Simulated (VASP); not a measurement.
# Cs2GaAgCl6 (I4mm) in VASP: a series of runs

The runs below take Cs2GaAgCl6 through single point, with PBEsol.

Everything below comes from runs of VASP 6.6.1. Logs are shortened: lines on timing, memory, paths and dates and some standing lists are left out, and cuts for length are marked.

## Step 1: The cell of the first run

Symmetry: I4mm, No. 107, tetragonal system. The conventional cell has a = 7.171 Å, b = 7.171 Å, c = 10.141 Å, α = 90.00°, β = 90.00°, γ = 90.00°. Cs (site symmetry 2mm) has 12 Cl at 3.54 to 3.63 Å and 4 Ga at 4.33 to 4.46 Å and 4 Ag at 4.37 to 4.42 Å within 4.7 Å. Within 3.1 Å of Ga (site symmetry 4mm) lie 6 Cl at 2.31 to 2.47 Å. Within 3.4 Å of Ag (site symmetry 4mm) lie 6 Cl at 2.60 to 2.76 Å. Within 3.4 Å of Cl (site symmetry 4mm) lie 1 Ga at 2.47 Å and 1 Ag at 2.76 Å and 4 Cl at 3.31 Å. Within 3.9 Å of Cl (site symmetry m) lie 1 Ga at 2.40 Å and 1 Ag at 2.68 Å and 8 Cl at 3.31 to 3.86 Å and 4 Cs at 3.54 to 3.63 Å. Cl (site symmetry 4mm) has 1 Ga at 2.31 Å and 1 Ag at 2.60 Å within 3.1 Å.

## Step 2: Single point, PBEsol (atoms displaced along a vibrational mode)

INCAR

```
ALGO = Normal ; EDIFF = 1E-7
ENCUT = 520 ; GGA = PS
ISIF = 2 ; ISMEAR = 0
LASPH = True ; LCHARG = False
LREAL = False ; LWAVE = False
NBANDS = 53 ; NELM = 100
PREC = Accurate ; SIGMA = 0.05
```

KPOINTS

```
k-points
0
Gamma
  6 6 6
```

POSCAR

```
Cs2GaAgCl6
1.0
    0.0000000000      5.0704463550      5.0704463550
    5.0704463550      0.0000000000      5.0704463550
    5.0704463550      5.0704463550      0.0000000000
Cs Ga Ag Cl
2 1 1 6
Direct
    0.7504623938      0.7495376062      0.7495376062
    0.2504623938      0.2495376062      0.2495376062
    0.0118332777     -0.0118332777     -0.0118332777
    0.4962702238      0.5037297762      0.5037297762
    0.7679668906      0.2320331094      0.2320331094
    0.2301216416      0.2416904322      0.7698783584
    0.2397789644      0.7602210356      0.7602210356
    0.2301216416      0.7698783584      0.2416904322
    0.7583095678      0.2416904322      0.7698783584
    0.7583095678      0.7698783584      0.2416904322
```

Potentials or basis: VASP PAW PBE potentials, release 64 (Cs_sv, Ga_d, Ag, Cl).

Command:

```
$ cat potpaw_PBE.64/Cs_sv/POTCAR potpaw_PBE.64/Ga_d/POTCAR potpaw_PBE.64/Ag/POTCAR potpaw_PBE.64/Cl/POTCAR > POTCAR
$ mpirun -np 1 vasp_std > vasp.out
```

OUTCAR:

```text
EDIFF = 1E-7
   ENCUT = 520
   GGA = PS
   ISIF = 2
   ISMEAR = 0
   LASPH = True
   LREAL = False
   NELM = 100
   PREC = Accurate

 ion  position               nearest neighbor table
   1  0.750  0.750  0.750-
   2  0.250  0.250  0.250-
   3  0.012  0.988  0.988-   7 2.31   6 2.40   8 2.40   9 2.40  10 2.40   5 2.47
   4  0.496  0.504  0.504-   7 2.60   6 2.68   8 2.68   9 2.68  10 2.68   5 2.76
   5  0.768  0.232  0.232-   3 2.47   4 2.76
   6  0.230  0.242  0.770-   3 2.40   4 2.68
   7  0.240  0.760  0.760-   3 2.31   4 2.60
   8  0.230  0.770  0.242-   3 2.40   4 2.68
   9  0.758  0.242  0.770-   3 2.40   4 2.68
  10  0.758  0.770  0.242-   3 2.40   4 2.68

  LATTYP: Found a face centered cubic cell.
 ALAT       =    10.1408927100

  Lattice vectors:

 A1 = (   0.0000000000,   5.0704463550,   5.0704463550)
 A2 = (   5.0704463550,   0.0000000000,   5.0704463550)
 A3 = (   5.0704463550,   5.0704463550,   0.0000000000)

Analysis of symmetry for initial positions (statically):
=====================================================================
 Subroutine PRICEL returns:
 Original cell was already a primitive cell.

 Routine SETGRP: Setting up the symmetry group for a
 face centered cubic supercell.

 Subroutine GETGRP returns: Found  8 space group operations
 (whereof  8 operations were pure point group operations)
 out of a pool of 48 trial point group operations.

The static configuration has the point symmetry C_4v.

Analysis of symmetry for dynamics (positions and initial velocities):
=====================================================================
 Subroutine PRICEL returns:
 Original cell was already a primitive cell.

 Routine SETGRP: Setting up the symmetry group for a
 face centered cubic supercell.

 Subroutine GETGRP returns: Found  8 space group operations
 (whereof  8 operations were pure point group operations)
 out of a pool of 48 trial point group operations.

The dynamic configuration has the point symmetry C_4v.

 Subroutine INISYM returns: Found  8 space group operations
 (whereof  8 operations are pure point group operations),
 and found     1 'primitive' translations

----------------------------------------------------------------------------------------

                                     Primitive cell

  volume of cell :     260.7165

  direct lattice vectors                    reciprocal lattice vectors
     0.000000000  5.070446355  5.070446355    -0.098610648  0.098610648  0.098610648
     5.070446355  0.000000000  5.070446355     0.098610648 -0.098610648  0.098610648
     5.070446355  5.070446355  0.000000000     0.098610648  0.098610648 -0.098610648

  length of vectors
     7.170694003  7.170694003  7.170694003     0.170798652  0.170798652  0.170798652

  position of ions in fractional coordinates (direct lattice)
     0.750462394  0.749537606  0.749537606
     0.250462394  0.249537606  0.249537606
     0.011833278  0.988166722  0.988166722
     0.496270224  0.503729776  0.503729776
     0.767966891  0.232033109  0.232033109
     0.230121642  0.241690432  0.769878358
     0.239778964  0.760221036  0.760221036
     0.230121642  0.769878358  0.241690432
     0.758309568  0.241690432  0.769878358
     0.758309568  0.769878358  0.241690432

  ion indices of the primitive-cell ions
   primitive index   ion index
                 1           1
                 2           2
                 3           3
                 4           4
                 5           5
                 6           6
                 7           7
                 8           8
                 9           9
                10          10

----------------------------------------------------------------------------------------

 KPOINTS: k-points

Automatic generation of k-mesh.
 Grid dimensions read from file:
 generate k-points for:    6    6    6

 Generating k-lattice:

  Cartesian coordinates                     Fractional coordinates (reciprocal lattice)
    -0.016435108  0.016435108  0.016435108     0.166666667  0.000000000  0.000000000
     0.016435108 -0.016435108  0.016435108     0.000000000  0.166666667  0.000000000
     0.016435108  0.016435108 -0.016435108     0.000000000  0.000000000  0.166666667

  Length of vectors
     0.028466442  0.028466442  0.028466442

  Shift w.r.t. Gamma in fractional coordinates (k-lattice)
     0.000000000  0.000000000  0.000000000

 Subroutine IBZKPT returns following result:
 ===========================================

 Found     30 irreducible k-points:

 Following reciprocal coordinates:
            Coordinates               Weight
  0.000000  0.000000  0.000000      1.000000
  0.166667  0.000000  0.000000      8.000000
  0.333333  0.000000  0.000000      8.000000
  0.500000  0.000000  0.000000      4.000000
  0.166667  0.166667  0.000000      4.000000
  0.000000  0.166667  0.166667      2.000000
[... 16 lines left out ...]
  0.500000  0.333333  0.166667      8.000000
  0.166667  0.500000  0.333333      8.000000
 [... further k-points ...]
   k-points           NKPTS =     30   k-points in BZ     NKDIM =     30   number of bands    NBANDS=     53
   number of dos      NEDOS =    301   number of ions     NIONS =     10
   total plane-waves  NPLWV = 157464
   dimension x,y,z NGX =    54 NGY =   54 NGZ =   54
   dimension x,y,z NGXF=   108 NGYF=  108 NGZF=  108
   ions per type =               2   1   1   6
   NGX,Y,Z   is equivalent  to a cutoff of  12.52, 12.52, 12.52 a.u.
   NGXF,Y,Z  is equivalent  to a cutoff of  25.04, 25.04, 25.04 a.u.
 SYSTEM =  unknown system
   PREC   = accura    normal or accurate (medium, high low for compatibility)
   ISTART =      0    job   : 0-new  1-cont  2-samecut
   ICHARG =      2    charge: 1-file 2-atom 10-const
   ISPIN  =      1    spin polarized calculation?
   LNONCOLLINEAR =      F non collinear calculations
   LSORBIT =      F    spin-orbit coupling
   LASPH  =      T    aspherical Exc in radial PAW
   ENCUT  =  520.0 eV  38.22 Ry    6.18 a.u.  13.33 13.33 13.33*2*pi/ulx,y,z
   NELM   =    100;   NELMIN=  2; NELMDL= -5     # of ELM steps
   EDIFF  = 0.1E-06   stopping-criterion for ELM
   LREAL  =      F    real-space projection
   EDIFFG = 0.1E-05   stopping-criterion for IOM
   NSW    =      0    number of steps for IOM
   IBRION =     -1    ionic relax: 0-MD 1-quasi-New 2-CG
   NFREE  =      0    steps in history (QN), initial steepest desc. (CG)
   ISIF   =      2    stress and relaxation
   ISYM   =      2    0-nonsym 1-usesym 2-fastsym
   POTIM  = 0.5000    time-step for ionic-motion
   TEBEG  =    0.0;   TEEND  =   0.0 temperature during run
   PSTRESS=    0.0 pullay stress
   NELECT =      84.0000    total number of electrons
   NUPDOWN=      -1.0000    fix difference up-down
   EMIN   =  10.00;   EMAX   =-10.00  energy-range for DOS
   EFERMI =   0.00;   METHOD = LEGACY
   ISMEAR =     0;   SIGMA  =   0.05  broadening in eV -4-tet -1-fermi 0-gaus
   EFERMI_NEDOS =   21; number of points for ismear=-14 and -15
   IALGO  =     38    algorithm
   IMIX   =      4    mixing-type and parameters
     AMIX     =   0.40;   BMIX     =  1.00
     AMIX_MAG =   1.60;   BMIX_MAG =  1.00
  volume/ion in A,a.u.               =      26.07       175.94
  Fermi-wavevector in a.u.,A,eV,Ry     =   1.122307  2.120853 17.137536  1.259573
  Thomas-Fermi vector in A             =   2.258966
   LORBIT       =      0    0 simple, 1 ext, 2 COOP (PROOUT), +10 PAW based schemes
   GGA     = PS    functional components
   LHFCALC =     F    Hartree Fock is set to
   AEXX    =    0.0000 exact exchange contribution
   IVDW    =     0    specifies the selected vdW correction
   LEPSILON=     F    determine dielectric tensor
   LRPA    =     F    only Hartree local field effects (RPA)
 non-spin polarized calculation
 Gauss-broadening in eV      SIGMA  =   0.05
  energy-cutoff  :      520.00
  volume of cell :      260.72
 maximum number of plane-waves:      7046
 NGX is ok and might be reduce to    54
   NGX = 27   NGY = 27   NGZ = 27

 number of electron      83.9999996 magnetization

 Free energy of the ion-electron system (eV)
  ---------------------------------------------------
  ext. energy  EPLUGINS =         0.00000000
  ---------------------------------------------------
  free energy    TOTEN  =       -34.11837800 eV

  energy without entropy =      -34.11837800  energy(sigma->0) =      -34.11837800

 E-fermi :   1.7672     XC(G=0):  -9.2118

 val. band max:        1.4982170300   @ k =   0.0000   0.0000   0.0000
 cond. band min:       2.2072181159   @ k =   0.0000   0.0000   0.0000
 fundamental gap:      0.7090010859
 Fermi energy:         1.7671927948

 k-point     1 :       0.0000    0.0000    0.0000
  band No.  band energies     occupation
      1     -17.9528      2.00000
      2     -17.9173      2.00000
      3     -13.3326      2.00000
      4     -13.1413      2.00000
      5     -13.1309      2.00000
      6     -12.6747      2.00000
[... 45 lines left out ...]
     52       8.2116      0.00000
     53       8.5992      0.00000

 k-point     2 :       0.1667    0.0000    0.0000
  band No.  band energies     occupation
      1     -17.9497      2.00000
      2     -17.9189      2.00000
      3     -13.3306      2.00000
      4     -13.1437      2.00000
      5     -13.1185      2.00000
      6     -12.6759      2.00000
[... 45 lines left out ...]
     52       8.3999      0.00000
     53       8.5922      0.00000

 k-point     3 :       0.3333    0.0000    0.0000
  band No.  band energies     occupation
      1     -17.9417      2.00000
      2     -17.9240      2.00000
      3     -13.3273      2.00000
      4     -13.1484      2.00000
      5     -13.0871      2.00000
      6     -12.6805      2.00000
[... 45 lines left out ...]
     52       8.8948      0.00000
     53       9.0735      0.00000
[... 1065 lines left out ...]
 k-point    23 :       0.5000    0.3333    0.1667
  band No.  band energies     occupation
      1     -17.9377      2.00000
      2     -17.9260      2.00000
      3     -13.3353      2.00000
      4     -13.1562      2.00000
      5     -13.0635      2.00000
      6     -12.6801      2.00000
[... 45 lines left out ...]
     52       9.0352      0.00000
     53       9.2089      0.00000

 k-point    24 :       0.1667    0.5000    0.3333
  band No.  band energies     occupation
      1     -17.9378      2.00000
      2     -17.9260      2.00000
      3     -13.3268      2.00000
      4     -13.1462      2.00000
      5     -13.0854      2.00000
      6     -12.6767      2.00000
[... 45 lines left out ...]
     52       9.0010      0.00000
     53       9.2232      0.00000

 [... further k-points ...]
[... 5 lines left out ...]
  --------------------------------------------------------------------------------------
  -------------------------------------------------------------------------------------
  Total        0.3235607     -0.0704297     -0.0704297      0.0000000      0.0000000      0.0000000
  in kB        1.9883728     -0.4328104     -0.4328104      0.0000000      0.0000000      0.0000000
  external PRESSURE =       0.3742507 kB  Pullay stress =       0.0000000 kB

 VOLUME and BASIS-vectors are now :
 -----------------------------------------------------------------------------
  energy-cutoff  :      520.00
  volume of cell :      260.72
      direct lattice vectors                 reciprocal lattice vectors
     0.000000000  5.070446355  5.070446355    -0.098610648  0.098610648  0.098610648
     5.070446355  0.000000000  5.070446355     0.098610648 -0.098610648  0.098610648
     5.070446355  5.070446355  0.000000000     0.098610648  0.098610648 -0.098610648

 POSITION                                       TOTAL-FORCE (eV/Angst)
 -----------------------------------------------------------------------------------
      7.60098      7.60567      7.60567         0.061157     -0.000000     -0.000000
      2.53053      2.53522      2.53522         0.061157      0.000000      0.000000
     10.02089      5.07045      5.07045         0.807287      0.000000      0.000000
      5.10827      5.07045      5.07045        -0.390543      0.000000      0.000000
      2.35302      5.07045      5.07045         0.176190      0.000000      0.000000
      5.12911      5.07045      2.39230        -0.199491      0.000000     -0.006050
      7.70932      5.07045      5.07045         0.082715      0.000000      0.000000
      5.12911      2.39230      5.07045        -0.199491     -0.006050      0.000000
      5.12911      7.74859      5.07045        -0.199491      0.006050      0.000000
      5.12911      5.07045      7.74859        -0.199491      0.000000      0.006050
 -----------------------------------------------------------------------------------
    total drift:                                0.001224      0.000003      0.000003

  FREE ENERGIE OF THE ION-ELECTRON SYSTEM (eV)
  ---------------------------------------------------
  free  energy   TOTEN  =       -34.1183780007 eV

  energy  without entropy=      -34.1183780007  energy(sigma->0) =      -34.11837800
```

Wall time 5 min (1 thread of Intel Xeon 6975P-C (Granite Rapids), shared host); peak memory 0.66 GiB.

Results:

```
Free energy            : -34.1184 eV
Pressure               : 0.0 GPa
Largest force          : 0.807 eV/Å
Band gap on the k mesh : 0.71 eV
```

Forces on the atoms (eV/Å):
```
Cs   0.061  0.000  0.000
Cs   0.061  0.000  0.000
Ga   0.807  0.000  0.000
Ag  -0.391  0.000  0.000
Cl   0.176  0.000  0.000
Cl  -0.199  0.000 -0.006
Cl   0.083  0.000  0.000
Cl  -0.199 -0.006  0.000
Cl  -0.199  0.006  0.000
Cl  -0.199  0.000  0.006
```

Caveat: the cell differs from its parent crystal (atoms displaced along a vibrational mode); semilocal functionals underestimate gaps, and a narrow one can read as zero; the PAW data sets were made with another functional, which shifts forces and pressure a little; spin-orbit coupling is left out, which moves the levels of the heavy elements. A k mesh can miss the band edges.

## Step 3: Single point, PBEsol (atoms displaced along a vibrational mode)

INCAR

```
PREC = Accurate ; ENCUT = 520
EDIFF = 1E-6 ; ISMEAR = 0
SIGMA = 0.05 ; LREAL = F
LASPH = T ; NELM = 80
ALGO = Normal ; ISIF = 2
LWAVE = F ; LCHARG = F
GGA = PS ; NBANDS = 53
```

KPOINTS

```
Automatic mesh
0
Gamma
  6 6 6
```

POSCAR

```
Cs2GaAgCl6
1.0
    0.0000000000      5.0704463550      5.0704463550
    5.0704463550      0.0000000000      5.0704463550
    5.0704463550      5.0704463550      0.0000000000
Cs Ga Ag Cl
2 1 1 6
Direct
    0.7496532047      0.7503467953      0.7503467953
    0.2496532047      0.2503467953      0.2503467953
   -0.0088749583      0.0088749583      0.0088749583
    0.5027973321      0.4972026679      0.4972026679
    0.7611892675      0.2388107325      0.2388107325
    0.2402443334      0.2315677404      0.7597556666
    0.2330013413      0.7669986587      0.7669986587
    0.2402443334      0.7597556666      0.2315677404
    0.7684322596      0.2315677404      0.7597556666
    0.7684322596      0.7597556666      0.2315677404
```

Potentials or basis: VASP PAW PBE potentials, release 64 (Cs_sv, Ga_d, Ag, Cl).

Command:

```
$ cat potpaw_PBE.64/Cs_sv/POTCAR potpaw_PBE.64/Ga_d/POTCAR potpaw_PBE.64/Ag/POTCAR potpaw_PBE.64/Cl/POTCAR > POTCAR
$ mpirun -np 1 vasp_std > vasp.out
```

Wall time 4.5 min (1 thread of Intel Xeon 6975P-C (Granite Rapids), shared host); peak memory 0.65 GiB.

Results (log left out):

```yaml
Free_energy: -34.1553 eV
Pressure: 0.0 GPa
Largest_force: 0.598 eV/Å
Band_gap_on_the_k_mesh: 0.72 eV
```

Forces on the atoms (eV/Å):
```
Cs  -0.046  0.000  0.000
Cs  -0.046  0.000  0.000
Ga  -0.598  0.000  0.000
Ag   0.292  0.000  0.000
Cl  -0.071  0.000  0.000
Cl   0.149  0.000 -0.001
Cl  -0.128  0.000  0.000
Cl   0.149 -0.001  0.000
Cl   0.149  0.001  0.000
Cl   0.149  0.000  0.001
```

Stress tensor (GPa, compression positive):
```
 0.10  0.00  0.00
 0.00 -0.03  0.00
 0.00  0.00 -0.03
```

Levels at points of the mesh, in eV from the valence-band top:
| k point | band 40 | band 41 | band 42 | band 43 | band 44 | band 45 |
| --- | --- | --- | --- | --- | --- | --- |
| (0.00, 0.00, 0.00) | -0.73 | -0.01 | 0.00 | 0.72 | 5.18 | 5.18 |
| (0.50, 0.00, 0.00) | -1.02 | -0.50 | -0.49 | 2.56 | 3.75 | 6.50 |
| (0.50, 0.50, 0.00) | -0.88 | -0.77 | -0.01 | 3.38 | 5.70 | 6.30 |
| (0.00, 0.50, 0.50) | -0.87 | -0.83 | -0.01 | 3.39 | 5.68 | 6.34 |

Caveat: the cell differs from its parent crystal (atoms displaced along a vibrational mode); semilocal functionals underestimate gaps, and a narrow one can read as zero; the PAW data sets were made with another functional, which shifts forces and pressure a little; spin-orbit coupling is left out, which moves the levels of the heavy elements.
